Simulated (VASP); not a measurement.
# K2NaScF6 (Fm-3m) in VASP: further runs, part 2 of 2

VASP 6.6.1.

## Step 3: Single point, r2SCAN

This run uses another cell than the first one, of 15.34 Å³/atom.

The input, POSCAR:

```
K2NaScF6
1.0
    0.0000000000      4.2491635600      4.2491635600
    4.2491635600      0.0000000000      4.2491635600
    4.2491635600      4.2491635600      0.0000000000
K Na Sc F
2 1 1 6
Direct
    0.2500000000      0.2500000000      0.2500000000
    0.7500000000      0.7500000000      0.7500000000
    0.5000000000      0.5000000000      0.5000000000
    0.0000000000      0.0000000000      0.0000000000
    0.7631550069      0.2368449931      0.2368449931
    0.2368449931      0.7631550069      0.2368449931
    0.2368449931      0.7631550069      0.7631550069
    0.7631550069      0.2368449931      0.7631550069
    0.2368449931      0.2368449931      0.7631550069
    0.7631550069      0.7631550069      0.2368449931
```

The input, INCAR.step1:

```
PREC = Accurate
ENCUT = 520
ISMEAR = -1
SIGMA = 0.02
LREAL = False
LASPH = True
NELM = 60
NBANDS = 50
GGA = PE
ALGO = Normal
EDIFF = 1E-4
LWAVE = True
LCHARG = False
```

The input, INCAR.step2:

```
PREC = Accurate
ENCUT = 520
EDIFF = 1E-6
ISMEAR = -1
SIGMA = 0.02
LREAL = False
LASPH = True
NELM = 60
ALGO = Normal
ISIF = 2
LWAVE = False
LCHARG = False
METAGGA = R2SCAN
LMIXTAU = True
NBANDS = 50
ISTART = 1
```

The input, KPOINTS:

```
regular mesh
0
Gamma
  6 6 6
```

Potentials or basis: VASP PAW PBE potentials, release 64 (K_sv, Na_pv, Sc_sv, F).

Run with:

```bash
> cat potpaw_PBE.64/K_sv/POTCAR potpaw_PBE.64/Na_pv/POTCAR potpaw_PBE.64/Sc_sv/POTCAR potpaw_PBE.64/F/POTCAR > POTCAR
> cp INCAR.step1 INCAR
> mpirun -np 1 vasp_std > vasp.out
> cp INCAR.step2 INCAR
> mpirun -np 1 vasp_std > vasp.out
```

OUTCAR:

```text
PREC = Accurate
   ENCUT = 520
   EDIFF = 1E-6
   ISMEAR = -1
   LREAL = False
   LASPH = True
   NELM = 60
   ISIF = 2
   METAGGA = R2SCAN
   ISTART = 1

 ion  position               nearest neighbor table
   1  0.250  0.250  0.250-
   2  0.750  0.750  0.750-
   3  0.500  0.500  0.500-   5 2.24   6 2.24   7 2.24   8 2.24   9 2.24  10 2.24
   4  0.000  0.000  0.000-   5 2.01   6 2.01   7 2.01   8 2.01   9 2.01  10 2.01
   5  0.763  0.237  0.237-   4 2.01   3 2.24
   6  0.237  0.763  0.237-   4 2.01   3 2.24
   7  0.237  0.763  0.763-   4 2.01   3 2.24
   8  0.763  0.237  0.763-   4 2.01   3 2.24
   9  0.237  0.237  0.763-   4 2.01   3 2.24
  10  0.763  0.763  0.237-   4 2.01   3 2.24

  LATTYP: Found a face centered cubic cell.
 ALAT       =     8.4983271200

  Lattice vectors:

 A1 = (   0.0000000000,   4.2491635600,   4.2491635600)
 A2 = (   4.2491635600,   0.0000000000,   4.2491635600)
 A3 = (   4.2491635600,   4.2491635600,   0.0000000000)

Analysis of symmetry for initial positions (statically):
[... 188 lines left out ...]
  band No.  band energies     occupation
      1     -50.3521      2.00000
      2     -30.1429      2.00000
      3     -30.1219      2.00000
      4     -28.3705      2.00000
      5     -28.3704      2.00000
      6     -28.3704      2.00000
[... 837 lines left out ...]
     49       8.6313      0.00000
     50       9.0375      0.00000

------------------------ aborting loop because EDIFF is reached ----------------------------------------

  FORCE on cell =-STRESS in cart. coord.  units (eV):
  Direction    XX          YY          ZZ          XY          YZ          ZX
  --------------------------------------------------------------------------------------
  -------------------------------------------------------------------------------------
  Total       -0.7844562     -0.7844562     -0.7844562      0.0000000      0.0000000      0.0000000
  in kB       -8.1910377     -8.1910377     -8.1910377      0.0000000      0.0000000      0.0000000
  external PRESSURE =      -8.1910377 kB  Pullay stress =       0.0000000 kB

 VOLUME and BASIS-vectors are now :
 -----------------------------------------------------------------------------
  energy-cutoff  :      520.00
  volume of cell :      153.44
      direct lattice vectors                 reciprocal lattice vectors
     0.000000000  4.249163560  4.249163560    -0.117670217  0.117670217  0.117670217
     4.249163560  0.000000000  4.249163560     0.117670217 -0.117670217  0.117670217
     4.249163560  4.249163560  0.000000000     0.117670217  0.117670217 -0.117670217

 POSITION                                       TOTAL-FORCE (eV/Angst)
 -----------------------------------------------------------------------------------
      2.12458      2.12458      2.12458         0.000000      0.000000     -0.000000
      6.37375      6.37375      6.37375        -0.000000      0.000000     -0.000000
      4.24916      4.24916      4.24916         0.000000      0.000000     -0.000000
      0.00000      0.00000      0.00000         0.000000      0.000000     -0.000000
      2.01279      4.24916      4.24916         0.118983      0.000000     -0.000000
      4.24916      2.01279      4.24916         0.000000      0.118983     -0.000000
      6.48554      4.24916      4.24916        -0.118983      0.000000     -0.000000
      4.24916      6.48554      4.24916         0.000000     -0.118983     -0.000000
      4.24916      4.24916      2.01279         0.000000      0.000000      0.118983
      4.24916      4.24916      6.48554         0.000000      0.000000     -0.118983
 -----------------------------------------------------------------------------------
    total drift:                                0.000000      0.000000      0.000000

  FREE ENERGIE OF THE ION-ELECTRON SYSTEM (eV)
  ---------------------------------------------------
  free  energy   TOTEN  =       -81.2866063030 eV

  energy  without entropy=      -81.2866063030  energy(sigma->0) =      -81.28660630
```

OSZICAR.step1:

```text
N       E                     dE             d eps       ncg     rms          rms(c)
DAV:   1     0.111357667565E+04    0.11136E+04   -0.37366E+04  1600   0.164E+03
DAV:   2     0.670151964528E+02   -0.10466E+04   -0.10102E+04  1888   0.517E+02
DAV:   3    -0.522202573261E+02   -0.11924E+03   -0.11769E+03  1880   0.192E+02
DAV:   4    -0.608795158254E+02   -0.86593E+01   -0.86341E+01  2704   0.536E+01
DAV:   5    -0.610974955013E+02   -0.21798E+00   -0.21773E+00  2664   0.592E+00    0.192E+01
DAV:   6    -0.535813752092E+02    0.75161E+01   -0.27997E+01  2456   0.379E+01    0.823E+00
DAV:   7    -0.536500832443E+02   -0.68708E-01   -0.25818E+00  2140   0.714E+00    0.516E+00
DAV:   8    -0.536191697111E+02    0.30914E-01   -0.62343E-01  2478   0.504E+00    0.131E+00
DAV:   9    -0.535957169799E+02    0.23453E-01   -0.87804E-02  2456   0.174E+00    0.419E-01
DAV:  10    -0.535952644156E+02    0.45256E-03   -0.23360E-02  2572   0.107E+00    0.136E-01
DAV:  11    -0.535955644647E+02   -0.30005E-03   -0.27816E-03  2376   0.428E-01    0.108E-01
DAV:  12    -0.535954747477E+02    0.89717E-04   -0.11692E-03  2246   0.285E-01    0.293E-02
DAV:  13    -0.535954643647E+02    0.10383E-04   -0.91872E-05  1396   0.957E-02
   1 F= -.53595464E+02 E0= -.53595464E+02  d E =-.132017E-11
```

Run time: 4.9 min. Hardware: 1 thread of Intel Xeon 6975P-C (Granite Rapids), shared host; peak memory 0.43 GiB.

Results:

```
Free energy            : -81.2866 eV
Pressure               : -0.8 GPa
Largest force          : 0.119 eV/Å
Band gap on the k mesh : 7.80 eV
```

Forces in eV/Å, atoms in the order of the input:
```
K    0.000  0.000  0.000
K    0.000  0.000  0.000
Na   0.000  0.000  0.000
Sc   0.000  0.000  0.000
F    0.119  0.000  0.000
F    0.000  0.119  0.000
F   -0.119  0.000  0.000
F    0.000 -0.119  0.000
F    0.000  0.000  0.119
F    0.000  0.000 -0.119
```

Levels at points of the mesh, in eV from the valence-band top:
```csv
k point,band 36,band 37,band 38,band 39,band 40,band 41,band 42,band 43
"(0.00, 0.00, 0.00)",-0.24,0.00,0.00,0.00,7.80,7.88,7.88,7.88
"(0.50, 0.00, 0.00)",-0.31,-0.23,-0.23,-0.16,7.95,7.96,7.96,9.87
"(0.50, 0.50, 0.00)",-0.45,-0.34,-0.34,-0.01,7.93,8.02,8.02,9.56
```

Caveat: the PAW data sets were made with another functional, which shifts forces and pressure a little. A k mesh can miss the band edges.

## Step 4: Single point, r2SCAN

This run uses another cell than the first one, of 15.64 Å³/atom.

The input, POSCAR:

```
K2NaScF6
1.0
    0.0000000000      4.2767563100      4.2767563100
    4.2767563100      0.0000000000      4.2767563100
    4.2767563100      4.2767563100      0.0000000000
K Na Sc F
2 1 1 6
Direct
    0.2500000000      0.2500000000      0.2500000000
    0.7500000000      0.7500000000      0.7500000000
    0.5000000000      0.5000000000      0.5000000000
    0.0000000000      0.0000000000      0.0000000000
    0.7641065614      0.2358934386      0.2358934386
    0.2358934386      0.7641065614      0.2358934386
    0.2358934386      0.7641065614      0.7641065614
    0.7641065614      0.2358934386      0.7641065614
    0.2358934386      0.2358934386      0.7641065614
    0.7641065614      0.7641065614      0.2358934386
```

The input, INCAR.step1:

```
SYSTEM = K2NaScF6
PREC     = Accurate       ! precision mode
ENCUT    = 520            ! plane-wave cutoff, eV
ISMEAR   = -1             ! smearing method
SIGMA    = 0.02           ! smearing width, eV
LREAL    = .FALSE.        ! projectors in reciprocal space
LASPH    = .TRUE.         ! aspherical terms in the spheres
NELM     = 60             ! most SCF steps
NBANDS   = 50             ! bands
GGA      = PE             ! functional
ALGO     = Normal         ! electronic algorithm
EDIFF    = 1E-4           ! SCF threshold, eV
LWAVE    = .TRUE.         ! write WAVECAR
LCHARG   = .FALSE.        ! write CHGCAR
```

The input, INCAR.step2:

```
SYSTEM = K2NaScF6
PREC     = Accurate       ! precision mode
ENCUT    = 520            ! plane-wave cutoff, eV
EDIFF    = 1E-6           ! SCF threshold, eV
ISMEAR   = -1             ! smearing method
SIGMA    = 0.02           ! smearing width, eV
LREAL    = .FALSE.        ! projectors in reciprocal space
LASPH    = .TRUE.         ! aspherical terms in the spheres
NELM     = 60             ! most SCF steps
ALGO     = Normal         ! electronic algorithm
ISIF     = 2              ! what is computed and relaxed
LWAVE    = .FALSE.        ! write WAVECAR
LCHARG   = .TRUE.         ! write CHGCAR
METAGGA  = R2SCAN         ! meta-GGA
LMIXTAU  = .TRUE.       
LELF     = .TRUE.         ! ELF
LVHAR    = .TRUE.       
NBANDS   = 50             ! bands
ISTART   = 1
```

The input, KPOINTS:

```
regular mesh
0
G
  6 6 6
  0 0 0
```

Run with:

```bash
> cat potpaw_PBE.64/K_sv/POTCAR potpaw_PBE.64/Na_pv/POTCAR potpaw_PBE.64/Sc_sv/POTCAR potpaw_PBE.64/F/POTCAR > POTCAR
> cp INCAR.step1 INCAR
> mpirun -np 1 vasp_std > vasp.out
> cp INCAR.step2 INCAR
> mpirun -np 1 vasp_std > vasp.out
```

Run time: 4.4 min. Hardware: 1 thread of Intel Xeon 6975P-C (Granite Rapids), shared host; peak memory 0.44 GiB.

Results (log left out):

* Free energy: -81.2630 eV
* Pressure: -1.6 GPa
* Largest force: 0.117 eV/Å
* Band gap on the k mesh: 7.69 eV

Forces on the atoms (eV/Å):
```
K    0.000  0.000  0.000
K    0.000  0.000  0.000
Na   0.000  0.000  0.000
Sc   0.000  0.000  0.000
F    0.117  0.000  0.000
F    0.000  0.117  0.000
F   -0.117  0.000  0.000
F    0.000 -0.117  0.000
F    0.000  0.000  0.117
F    0.000  0.000 -0.117
```

Levels at points of the mesh, in eV from the valence-band top:
```csv
k point,band 35,band 36,band 37,band 38,band 39,band 40,band 41,band 42,band 43,band 44
"(0.00, 0.00, 0.00)",-0.24,-0.24,0.00,0.00,0.00,7.69,7.85,7.85,7.85,10.02
"(0.50, 0.00, 0.00)",-0.31,-0.31,-0.22,-0.22,-0.15,7.91,7.92,7.92,9.75,9.83
"(0.50, 0.50, 0.00)",-0.43,-0.43,-0.34,-0.34,-0.01,7.89,7.97,7.97,9.46,9.91
```

Caveat: the PAW data sets were made with another functional, which shifts forces and pressure a little.

## Step 5: Single point, r2SCAN

This run uses another cell than the first one, of 15.95 Å³/atom.

The input, POSCAR:

```
K2NaScF6
1.0
    0.0000000000      4.3039975300      4.3039975300
    4.3039975300      0.0000000000      4.3039975300
    4.3039975300      4.3039975300      0.0000000000
K Na Sc F
2 1 1 6
Direct
    0.2500000000      0.2500000000      0.2500000000
    0.7500000000      0.7500000000      0.7500000000
    0.5000000000      0.5000000000      0.5000000000
    0.0000000000      0.0000000000      0.0000000000
    0.7650712694      0.2349287306      0.2349287306
    0.2349287306      0.7650712694      0.2349287306
    0.2349287306      0.7650712694      0.7650712694
    0.7650712694      0.2349287306      0.7650712694
    0.2349287306      0.2349287306      0.7650712694
    0.7650712694      0.7650712694      0.2349287306
```

The input, INCAR.step1:

```
  ALGO = Normal
  EDIFF = 1E-4
  ENCUT = 520
  GGA = PE
  ISMEAR = -1
  LASPH = True
  LCHARG = False
  LREAL = False
  LWAVE = True
  NBANDS = 50
  NELM = 80
  PREC = Accurate
  SIGMA = 0.02
```

The input, INCAR.step2:

```
  ALGO = Normal
  EDIFF = 1E-6
  ENCUT = 520
  ISIF = 2
  ISMEAR = -1
  ISTART = 1
  LASPH = True
  LCHARG = False
  LMIXTAU = True
  LREAL = False
  LWAVE = False
  METAGGA = R2SCAN
  NBANDS = 50
  NELM = 80
  PREC = Accurate
  SIGMA = 0.02
```

The input, KPOINTS:

```
k-points
0
Gamma
  6 6 6
```

Run with:

```bash
> cat potpaw_PBE.64/K_sv/POTCAR potpaw_PBE.64/Na_pv/POTCAR potpaw_PBE.64/Sc_sv/POTCAR potpaw_PBE.64/F/POTCAR > POTCAR
> cp INCAR.step1 INCAR
> mpirun -np 1 vasp_std > vasp.out
> cp INCAR.step2 INCAR
> mpirun -np 1 vasp_std > vasp.out
```

It took 4.5 min on 1 thread of Intel Xeon 6975P-C (Granite Rapids), shared host; peak memory 0.43 GiB.

Results (log left out):

```yaml
Free_energy: -81.2249 eV
Pressure: -2.3 GPa
Largest_force: 0.115 eV/Å
Band_gap_on_the_k_mesh: 7.59 eV
```

Forces in eV/Å, atoms in the order of the input:
```
K    0.000  0.000  0.000
K    0.000  0.000  0.000
Na   0.000  0.000  0.000
Sc   0.000  0.000  0.000
F    0.115  0.000  0.000
F    0.000  0.115  0.000
F   -0.115  0.000  0.000
F    0.000 -0.115  0.000
F    0.000  0.000  0.115
F    0.000  0.000 -0.115
```

Levels at points of the mesh, in eV from the valence-band top:
```tsv
k point	band 37	band 38	band 39	band 40	band 41	band 42
(0.00, 0.00, 0.00)	0.00	0.00	0.00	7.59	7.81	7.81
(0.50, 0.00, 0.00)	-0.21	-0.21	-0.14	7.87	7.88	7.88
(0.50, 0.50, 0.00)	-0.34	-0.34	-0.01	7.86	7.93	7.93
```

Caveat: the PAW data sets were made with another functional, which shifts forces and pressure a little.

## Step 6: Overview

| cell | gap on the mesh (eV) | pressure (GPa) | largest force (eV/Å) |
| --- | --- | --- | --- |
| a = 5.970 Å, angles 60.0°, 10 atoms, atomic positions A | 7.90 | 0.1 | 0.12 |
| a = 6.009 Å, angles 60.0°, 10 atoms, atomic positions B | 7.80 | -0.8 | 0.12 |
| a = 6.048 Å, angles 60.0°, 10 atoms, atomic positions C | 7.69 | -1.6 | 0.12 |
| a = 6.087 Å, angles 60.0°, 10 atoms, atomic positions D | 7.59 | -2.3 | 0.11 |

Alike in all rows: task single point; level r2SCAN; potentials or basis VASP PAW PBE potentials, release 64 (K_sv, Na_pv, Sc_sv, F); no spin polarisation; k mesh 6 × 6 × 6; cutoff (eV) 520; smearing fermi-dirac 0.02 eV.

Caveats: the PAW data sets were made with another functional, which shifts forces and pressure a little.

Total energies depend on the potentials used, so only differences within one code and one set of settings carry meaning.
